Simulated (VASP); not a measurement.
# AlPt: energy along a vibration (SMASS = -2)

AlPt, R3m (no. 160), 2 atoms in the cell. R2SCAN, energy along a line of displacements; PAW potentials Pt, Al (PBE set).

Space group without the displacement: Pm-3m (no. 221); Mode: optical mode at Gamma along [111]; Step along the mode (Å): 0.02.

## Input

INCAR:
```
METAGGA = R2SCAN
LMIXTAU = T
PREC = Accurate
ENCUT = 360
EDIFF = 1E-7
ALGO = Normal
LREAL = F
LASPH = T
ISMEAR = 1
SIGMA = 0.15
ISYM = 0
LWAVE = F
LCHARG = F
IBRION = 0
SMASS = -2
POTIM = 1
NSW = 9
NELMIN = 4
IWAVPR = 11
KPAR = 2
```

KPOINTS:
```
Automatic mesh
0
Gamma
  12 12 12
  0 0 0
```

POSCAR:
```
AlPt
1.0
    3.0915460000      0.0000000000      0.0000000000
    0.0000000000      3.0915460000      0.0000000000
    0.0000000000      0.0000000000      3.0915460000
Pt Al
1 1
Direct
    0.4981847385      0.4981847385      0.4981847385
    0.0131248434      0.0131248434      0.0131248434

    0.0014029911   0.0014029911   0.0014029911
   -0.0101440143  -0.0101440143  -0.0101440143
```

Commands:
```
cat potpaw_PBE.64/Pt/POTCAR potpaw_PBE.64/Al/POTCAR > POTCAR
mpirun -np 2 vasp_std > vasp.out
```

## Result

- Harmonic frequency (THz, negative if unstable): 6.19
- Force constant (eV/Å²): 3.72
- Cubic term (eV/Å³): 0.0
- Quartic term (eV/Å⁴): 3

Energy along the mode:

| Displacement (Å) | Energy (meV) |
|---|---|
| -0.080 | 12.036 |
| -0.060 | 6.738 |
| -0.040 | 2.976 |
| -0.020 | 0.738 |
| 0.000 | 0.000 |
| 0.020 | 0.738 |
| 0.040 | 2.975 |
| 0.060 | 6.738 |
| 0.080 | 12.036 |

OSZICAR:
```
N       E                     dE             d eps       ncg     rms          rms(c)
DAV:   1    -0.214705087843E+02   -0.21471E+02   -0.48215E+03 19852   0.805E+02
DAV:   2    -0.629554287344E+02   -0.41485E+02   -0.38510E+02 19408   0.165E+02
DAV:   3    -0.638289302137E+02   -0.87350E+00   -0.86462E+00 20636   0.224E+01
DAV:   4    -0.638341218076E+02   -0.51916E-02   -0.51862E-02 19202   0.200E+00
DAV:   5    -0.638341738196E+02   -0.52012E-04   -0.52011E-04 19972   0.207E-01    0.107E+01
DAV:   6    -0.600768872216E+02    0.37573E+01   -0.37066E+00 17932   0.189E+01    0.465E+00
DAV:   7    -0.601932645137E+02   -0.11638E+00   -0.35968E-01 17982   0.526E+00    0.283E+00
DAV:   8    -0.601967470037E+02   -0.34825E-02   -0.38429E-02 17678   0.193E+00    0.639E-01
DAV:   9    -0.602035744418E+02   -0.68274E-02   -0.35398E-02 18792   0.146E+00    0.259E-01
DAV:  10    -0.602109111407E+02   -0.73367E-02   -0.39477E-03 18432   0.593E-01    0.147E-01
DAV:  11    -0.602106013655E+02    0.30978E-03   -0.17948E-04 19142   0.142E-01    0.800E-02
DAV:  12    -0.602109480366E+02   -0.34667E-03   -0.40527E-05 18354   0.697E-02    0.625E-02
[... left out ...]
DAV:   1    -0.602110524410E+02    0.53564E-02   -0.79293E-02 17360   0.222E+00    0.618E-02
DAV:   2    -0.602110683840E+02   -0.15943E-04   -0.12606E-03 19686   0.304E-01    0.320E-02
DAV:   3    -0.602110957503E+02   -0.27366E-04   -0.45851E-05 19204   0.640E-02    0.179E-02
DAV:   4    -0.602110858633E+02    0.98870E-05   -0.36076E-05 19944   0.540E-02    0.380E-03
DAV:   5    -0.602111089248E+02   -0.23061E-04   -0.80486E-06 18180   0.328E-02    0.175E-03
DAV:   6    -0.602111027945E+02    0.61303E-05   -0.44208E-06 17728   0.222E-02    0.848E-04
DAV:   7    -0.602111108746E+02   -0.80802E-05   -0.17515E-06 17476   0.153E-02    0.522E-04
DAV:   8    -0.602111108745E+02    0.19293E-09   -0.24476E-08  9550   0.168E-03
      9 T=  3801. E= -.59719788E+02 F= -.60211111E+02 E0= -.60211166E+02  EK= 0.49132E+00 SP= 0.00E+00 SK= 0.00E+00
```

VASP 6.6.1 took 1137 s on 2 cores (Intel Xeon Platinum 8259CL @ 2.50GHz (Skylake/Cascade Lake)), a shared host.
